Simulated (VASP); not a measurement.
**A vacancy on the In site in a supercell of InSe**

Aim: the formation energy and local structure of a vacancy on the In site in InSe. The start is a cell from a database of measured crystal structures.

Main program and level: VASP 6.6.1; LDA; plane waves and PAW (In, Se), in the first sound run; inputs show where later runs differ.

This is a report of a sequence of runs, with most program output left out.

The database entry behind the starting cell differs from later determinations by our own check (c about 1.7 % long), so it need not match the best structure at ambient conditions.

**1. The host crystal**

Symmetry: P6_3/mmc, No. 194, hexagonal system. The conventional cell has a = 4.050 Å, b = 4.050 Å, c = 16.930 Å, α = 90.00°, β = 90.00°, γ = 120.00°. Nearest to In lie 3 Se at 2.52 Å. Nearest to Se lie 3 In at 2.52 Å. Farther neighbours and most contacts between anions are not listed.

**2. The host at zero pressure**

First cell and atoms are relaxed at a raised cutoff, so that later runs start from this functional's own cell.

INCAR

```
SYSTEM = InSe
PREC = Accurate
ENCUT = 350
EDIFF = 1E-06
NELM = 120
ISMEAR = 0
SIGMA = 0.05
LREAL = .FALSE.
ALGO = Normal
GGA = CA
NBANDS = 26
LORBIT = 11
LWAVE = .FALSE.
LCHARG = .FALSE.
KPAR = 4
LASPH = .TRUE.
IBRION = 2
NSW = 40
ISIF = 3
EDIFFG = -0.02
POTIM = 0.4
```

POSCAR

```
InSe
1.0
    4.0500000000      0.0000000000      0.0000000000
   -2.0250000000      3.5074028853      0.0000000000
    0.0000000000      0.0000000000     16.9300000000
In Se
4 4
Direct
    0.6666666667      0.3333333333      0.8430000000
    0.3333333333      0.6666666667      0.3430000000
    0.6666666667      0.3333333333      0.6570000000
    0.3333333333      0.6666666667      0.1570000000
    0.6666666667      0.3333333333      0.3980000000
    0.3333333333      0.6666666667      0.8980000000
    0.6666666667      0.3333333333      0.1020000000
    0.3333333333      0.6666666667      0.6020000000
```

KPOINTS

```
Automatic mesh
0
Gamma
5 5 2
0 0 0
```

PAW data sets: In and Se (LDA family, release 64).

Run with:

```bash
$ mpirun -np 4 vasp_std
```

Run time: 4.3 min. Hardware: 4 MPI ranks of Intel Xeon Platinum 8488C (Sapphire Rapids), shared host; peak memory 0.99 GiB; 17 min of CPU time.

The gap is read on the k-mesh alone, so it is an upper bound where the band edges lie off the mesh. The data set In keeps the semicore shell frozen, which is cheaper and a little less accurate. The run keeps the 24 symmetry operations of its start, so it cannot find a distortion of lower symmetry.

Relaxation path:

```
step  energy less that of the first step (eV)  largest force (eV/Å)  pressure (GPa)  volume (Å³)
   1                                   0.0000                2.8420            4.79       240.49
   2                                  -1.1359                0.5385           -3.98       266.10
   3                                  -1.1770                0.9344           -2.92       261.47
   4                                  -1.5361                0.3751           -1.86       248.41
   5                                  -1.6243                0.3013           -0.65       238.87
   6                                  -1.7229                0.4025            0.56       232.43
   7                                  -1.7385                0.4971            1.31       228.77
   8                                  -1.8001                0.1624            0.13       230.60
   9                                  -1.8026                0.0828           -0.13       231.01
  10                                  -1.8026                0.0761           -0.16       231.05
  11                                  -1.8055                0.0472           -0.14       230.36
  12                                  -1.8060                0.0850           -0.12       229.87
  13                                  -1.8074                0.0634            0.07       228.92
  14                                  -1.8078                0.0833            0.26       227.96
  15                                  -1.8086                0.0806            0.25       227.85
  16                                  -1.8108                0.0722            0.22       227.53
  17                                  -1.8141                0.0547            0.17       226.87
  18                                  -1.8160                0.0627            0.09       225.56
  19                                  -1.8161                0.0514            0.11       225.84
  20                                  -1.8165                0.0236           -0.10       226.39
  21                                  -1.8166                0.0057           -0.03       226.19
```

```csv
"conventional cell, symmetrised",before,after,change
a (Å),4.050,3.987,-1.6 %
b (Å),4.050,3.987,-1.6 %
c (Å),16.930,16.431,-2.9 %
volume (Å³/atom),30.06,28.27,-5.9 %
```

The atoms that moved most (Å, as changes of fractional coordinates times the final cell):

```
atom     dx     dy      dz  length
 Se6  0.000  0.000   0.218   0.218
 Se8  0.000  0.000  -0.218   0.218
 Se7  0.000  0.000  -0.218   0.218
 Se5  0.000  0.000   0.218   0.218
 In3  0.000  0.000   0.161   0.161
 In1  0.000  0.000  -0.161   0.161
 In2  0.000  0.000  -0.161   0.161
 In4  0.000  0.000   0.161   0.161
```

The relaxed structure:

```cif
data_structure
_symmetry_space_group_name_H-M 'P 1'
_symmetry_Int_Tables_number 1
_cell_length_a 3.9869
_cell_length_b 3.9869
_cell_length_c 16.4313
_cell_angle_alpha 90.000
_cell_angle_beta 90.000
_cell_angle_gamma 120.000
_cell_volume 226.19
loop_
_atom_site_label
_atom_site_type_symbol
_atom_site_fract_x
_atom_site_fract_y
_atom_site_fract_z
_atom_site_occupancy
In1 In 0.66667 0.33333 0.83323 1
In2 In 0.33333 0.66667 0.33323 1
In3 In 0.66667 0.33333 0.66677 1
In4 In 0.33333 0.66667 0.16677 1
Se5 Se 0.66667 0.33333 0.41126 1
Se6 Se 0.33333 0.66667 0.91126 1
Se7 Se 0.66667 0.33333 0.08874 1
Se8 Se 0.33333 0.66667 0.58874 1
```

A gap read on the k-mesh alone can miss the band edges.

This step gave:

```
electronic cycles                               : 152
electrons                                       : 36
free energy (TOTEN)                             : -33.32 eV
Fermi energy                                    : 3.343 eV
labelled metallic, from the levels on this mesh : no
gap on the k-mesh                               : 0.2688 eV
least direct gap on the k-mesh                  : 0.2688 eV
```

The run ended after 21 ionic steps, 1.817 eV below its first step, once forces and stress met EDIFFG = -0.02.

**3. Relax the host again, on a new basis**

The volume changed by more than 5 %, so the plane waves of the start no longer fit; a second relaxation removes that error.

INCAR: that of step 2 with these lines changed.

```diff
@@ -17,3 +17,3 @@
 IBRION = 2
-NSW = 40
+NSW = 30
 ISIF = 3
```

POSCAR

```
InSe
1.0
    3.9869021695      0.0000000000      0.0000000000
   -1.9934510847      3.4527585612      0.0000000000
    0.0000000000      0.0000000000     16.4312908722
In Se
4 4
Direct
    0.6666666667      0.3333333333      0.8332319291
    0.3333333333      0.6666666667      0.3332319291
    0.6666666667      0.3333333333      0.6667680709
    0.3333333333      0.6666666667      0.1667680709
    0.6666666667      0.3333333333      0.4112570994
    0.3333333333      0.6666666667      0.9112570994
    0.6666666667      0.3333333333      0.0887429006
    0.3333333333      0.6666666667      0.5887429006
```

KPOINTS

```
Automatic mesh
0
Gamma
6 6 2
0 0 0
```

Run with:

```bash
$ mpirun -np 4 vasp_std
```

It took 17 s on 4 MPI ranks; peak memory 0.8 GiB.

Little changed from the start: no atom moved by 0.005 Å and no cell edge by 0.1 %.

Numbers from this step:

```
electronic cycles              : 12
free energy (TOTEN)            : -33.35 eV
Fermi energy                   : 3.341 eV
gap on the k-mesh              : 0.2698 eV
least direct gap on the k-mesh : 0.2698 eV
```

The start already met the threshold, so nothing moved.

**4. The supercell without the defect**

System of this step: InSe. The structure is hexagonal, space group P6_3/mmc (No. 194). Conventional cell: a = 3.987 Å, b = 3.987 Å, c = 16.431 Å, α = 90.00°, β = 90.00°, γ = 120.00°. Nearest to In lie 3 Se at 2.63 Å and 1 In at 2.74 Å. Se has 3 In at 2.63 Å nearest. Farther neighbours and most contacts between anions are not listed.

The same cell, mesh and cutoff without the defect give the energy to subtract and, in a gapped host, the band edges to count from, so that most errors cancel.

INCAR

```
SYSTEM = InSe
PREC = Normal
ENCUT = 300
EDIFF = 1E-05
NELM = 120
ISMEAR = 1
SIGMA = 0.2
LREAL = Auto
ALGO = Fast
GGA = CA
NBANDS = 96
LORBIT = 11
LWAVE = .FALSE.
LCHARG = .FALSE.
KPAR = 4
LASPH = .TRUE.
```

POSCAR

```
InSe
1.0
    7.9738043390      0.0000000000      0.0000000000
   -3.9869021694      6.9055171224      0.0000000000
    0.0000000000      0.0000000000     16.4312908722
In Se
16 16
Direct
    0.3333333334      0.1666666667      0.8332319291
    0.3333333334      0.6666666666      0.8332319291
    0.8333333333      0.1666666667      0.8332319291
    0.8333333333      0.6666666666      0.8332319291
    0.1666666666      0.3333333334      0.3332319291
    0.1666666667      0.8333333334      0.3332319291
    0.6666666666      0.3333333334      0.3332319291
    0.6666666667      0.8333333334      0.3332319291
    0.3333333334      0.1666666667      0.6667680709
    0.3333333334      0.6666666666      0.6667680709
    0.8333333333      0.1666666667      0.6667680709
    0.8333333333      0.6666666666      0.6667680709
    0.1666666666      0.3333333334      0.1667680709
    0.1666666667      0.8333333334      0.1667680709
    0.6666666666      0.3333333334      0.1667680709
    0.6666666667      0.8333333334      0.1667680709
    0.3333333334      0.1666666667      0.4112570994
    0.3333333334      0.6666666666      0.4112570994
    0.8333333333      0.1666666667      0.4112570994
    0.8333333333      0.6666666666      0.4112570994
    0.1666666666      0.3333333334      0.9112570994
    0.1666666667      0.8333333334      0.9112570994
    0.6666666666      0.3333333334      0.9112570994
    0.6666666667      0.8333333334      0.9112570994
    0.3333333334      0.1666666667      0.0887429006
    0.3333333334      0.6666666666      0.0887429006
    0.8333333333      0.1666666667      0.0887429006
    0.8333333333      0.6666666666      0.0887429006
    0.1666666666      0.3333333334      0.5887429006
    0.1666666667      0.8333333334      0.5887429006
    0.6666666666      0.3333333334      0.5887429006
    0.6666666667      0.8333333334      0.5887429006
```

KPOINTS

```
Automatic mesh
0
Gamma
4 4 2
0 0 0
```

Run with:

```bash
$ mpirun -np 4 vasp_std
```

It took 90 s on 4 MPI ranks; peak memory 1.4 GiB; 5.9 min of CPU time.

This step gave:

| Property | Result |
| --- | --- |
| electronic cycles | 15 |
| electrons | 144 |
| free energy (TOTEN) | -133.4416 eV |
| energy at zero smearing | -133.4429 eV |
| Fermi energy | 3.296 eV |

A spacing of under 0.3 eV between levels on this mesh is not given as a gap, since the run was smeared as a metal.

The host is treated as a metal, as its relaxation found a gap under 0.3 eV or none, and only the neutral defect is run.

**5. Reference In**

This step: LDA; plane waves and PAW (In) (VASP 6.6.1).

System of this step: In. The structure is tetragonal, space group I4/mmm (No. 139). The conventional cell has a = 3.246 Å, b = 3.246 Å, c = 4.939 Å, α = 90.00°, β = 90.00°, γ = 90.00°. Nearest to In lie 12 In at 3.25 to 3.37 Å.

The reference for In is its crystal, relaxed at the cutoff of the large cell.

INCAR

```
SYSTEM = In
PREC = Normal
ENCUT = 300
EDIFF = 1E-05
NELM = 120
ISMEAR = 1
SIGMA = 0.1
LREAL = Auto
ALGO = Fast
GGA = CA
NBANDS = 7
LORBIT = 11
LWAVE = .FALSE.
LCHARG = .FALSE.
KPAR = 4
LASPH = .TRUE.
IBRION = 2
NSW = 25
ISIF = 3
EDIFFG = -0.02
POTIM = 0.4
```

POSCAR

```
In
1.0
   -1.6228100628      1.6228100628      2.4694200000
    1.6228100628     -1.6228100628      2.4694200000
    1.6228100628      1.6228100628     -2.4694200000
In
1
Direct
    0.0000000000      0.0000000000      0.0000000000
```

KPOINTS

```
Automatic mesh
0
Gamma
11 11 11
0 0 0
```

PAW data sets: In (LDA family, release 64).

Run with:

```bash
$ mpirun -np 4 vasp_std
```

The job ended after 6 s (4 MPI ranks; peak memory 0.44 GiB).

This run has no spin polarisation. Its electron count is odd, so without a moment it is a metal by construction. The k-mesh is coarse for a metal. The run keeps the 16 symmetry operations of its start, so it cannot find a distortion of lower symmetry.

The steps of the relaxation:

```
step  energy less that of the first step (eV)  largest force (eV/Å)  pressure (GPa)  volume (Å³)
   1                                   0.0000                0.0000           -2.23        26.01
   2                                  -0.0091                0.0000           -0.42        24.94
   3                                  -0.0094                0.0000            0.09        24.71
   4                                  -0.0094                0.0000           -0.01        24.75
   5                                  -0.0094                0.0000            0.03        24.75
```

```
conventional cell, symmetrised  before  after  change
                         a (Å)   3.246  3.196  -1.5 %
                         b (Å)   3.246  3.196  -1.5 %
                         c (Å)   4.939  4.845  -1.9 %
              volume (Å³/atom)   26.01  24.75  -4.9 %
```

The relaxed structure:

```cif
data_structure
_symmetry_space_group_name_H-M 'P 1'
_symmetry_Int_Tables_number 1
_cell_length_a 3.3130
_cell_length_b 3.3130
_cell_length_c 3.3130
_cell_angle_alpha 122.315
_cell_angle_beta 122.315
_cell_angle_gamma 86.034
_cell_volume 24.75
loop_
_atom_site_label
_atom_site_type_symbol
_atom_site_fract_x
_atom_site_fract_y
_atom_site_fract_z
_atom_site_occupancy
In1 In 0.00000 0.00000 0.00000 1
```

Numbers from this step:

- electronic cycles: 23
- electrons: 3
- free energy (TOTEN): -3.228 eV
- Fermi energy: 5.380 eV
- labelled metallic, from the levels on this mesh: yes

The run ended after 5 ionic steps, 0.009 eV below its first step, once forces and stress met EDIFFG = -0.02.

Energy at zero smearing: -3.22757 eV.

**6. Reference Se**

This step: LDA; plane waves and PAW (Se) (VASP 6.6.1).

System of this step: Se. It takes space group P3_121 (No. 152, trigonal). Conventional cell: a = 4.505 Å, b = 4.505 Å, c = 4.979 Å, α = 90.00°, β = 90.00°, γ = 120.00°. Nearest to Se lie 2 Se at 2.38 Å.

Se is not exchanged here; its energy serves the host's formation enthalpy.

INCAR: that of step 5 with these lines changed.

```diff
@@ -1,2 +1,2 @@
-SYSTEM = In
+SYSTEM = Se
 PREC = Normal
@@ -5,3 +5,3 @@
 NELM = 120
-ISMEAR = 1
+ISMEAR = 0
 SIGMA = 0.1
@@ -10,3 +10,3 @@
 GGA = CA
-NBANDS = 7
+NBANDS = 15
 LORBIT = 11
```

POSCAR

```
Se
1.0
    4.5048207049      0.0000000000      0.0000000000
   -2.2524103524      3.9012891699      0.0000000000
    0.0000000000      0.0000000000      4.9787963167
Se
3
Direct
    0.2178929800      0.0000000000      0.3333333300
    0.0000000000      0.2178929800      0.6666666700
    0.7821070200      0.7821070200      0.0000000000
```

KPOINTS

```
Automatic mesh
0
Gamma
7 7 6
0 0 0
```

The projector-augmented-wave data sets are Se (LDA family, release 64).

Run with:

```bash
$ mpirun -np 4 vasp_std
```

Elapsed: 38 s, on 4 MPI ranks; peak memory 0.57 GiB; 2.4 min of CPU time.

After so large a change of volume the plane waves of the start cell no longer fit, so the final stress carries a basis-set error. The run keeps the 6 symmetry operations of its start, so it cannot find a distortion of lower symmetry.

Step by step:

```
step  energy less that of the first step (eV)  largest force (eV/Å)  pressure (GPa)  volume (Å³)
   1                                   0.0000                0.1239           -2.02        87.50
   2                                  -0.0330                0.5031           -0.24        83.83
   3                                  -0.0360                0.6696            0.58        82.37
   4                                  -0.0580                0.6375            0.65        81.11
   5                                  -0.1155                0.5698            1.05        77.37
   6                                  -0.1760                0.5105            3.16        70.18
   7                                  -0.2257                0.0512            0.21        70.91
   8                                  -0.2291                0.0926           -0.79        71.19
   9                                  -0.2291                0.0813           -0.73        71.17
  10                                  -0.2343                0.0734           -0.61        70.71
  11                                  -0.2432                0.0405           -0.20        69.30
  12                                  -0.2438                0.0288            0.00        68.77
  13                                  -0.2438                0.0307           -0.03        68.86
  14                                  -0.2438                0.0319           -0.04        68.90
  15                                  -0.2439                0.0124            0.07        68.90
  16                                  -0.2439                0.0055            0.10        68.90
  17                                  -0.2440                0.0065            0.01        69.04
```

```csv
cell as run,before,after,change
a (Å),4.505,3.943,-12.5 %
b (Å),4.505,3.943,-12.5 %
c (Å),4.979,5.127,+3.0 %
volume (Å³/atom),29.17,23.01,-21.1 %
```

The atoms that moved most (Å, as changes of fractional coordinates times the final cell):

| atom | dx | dy | dz | length |
| --- | --- | --- | --- | --- |
| Se2 | -0.076 | 0.132 | 0.000 | 0.152 |
| Se3 | -0.076 | -0.132 | 0.000 | 0.152 |
| Se1 | 0.152 | 0.000 | 0.000 | 0.152 |

Final coordinates:

```
Se
1.0
     3.94316    0.00000    0.00000
    -1.97158    3.41488    0.00000
     0.00000    0.00000    5.12702
Se
3
Direct
  0.25653 0.00000 0.33333
  0.00000 0.25653 0.66667
  0.74347 0.74347 0.00000
```

This step gave:

```
electronic cycles                               : 91
electrons                                       : 18
free energy (TOTEN)                             : -12.48 eV
Fermi energy                                    : 4.771 eV
labelled metallic, from the levels on this mesh : no
gap on the k-mesh                               : 0.8097 eV
least direct gap on the k-mesh                  : 1.018 eV
```

The run ended after 17 ionic steps, 0.244 eV below its first step, once forces and stress met EDIFFG = -0.02.

Energy at zero smearing: -12.48036 eV.

[end of part 1 of 2]

[Lines on the potential files, build, host, timing and source positions are cut from VASP's logs without a mark.]

[Logs are printed without paths, hosts, clocks, repeated set-up lines and the standing remarks that a program may print on its own settings, such as how far it seeks lower states.]

[Hosts, paths, dates, database ids (printed as entryN), source tags and the programs' standing remarks are cut or masked in the printed files.]

[In band tables of VASP the shares of atoms and orbitals are scaled to a sum of 1 inside the atoms' spheres.]

[Runs that stopped without an error message from VASP are left out.]
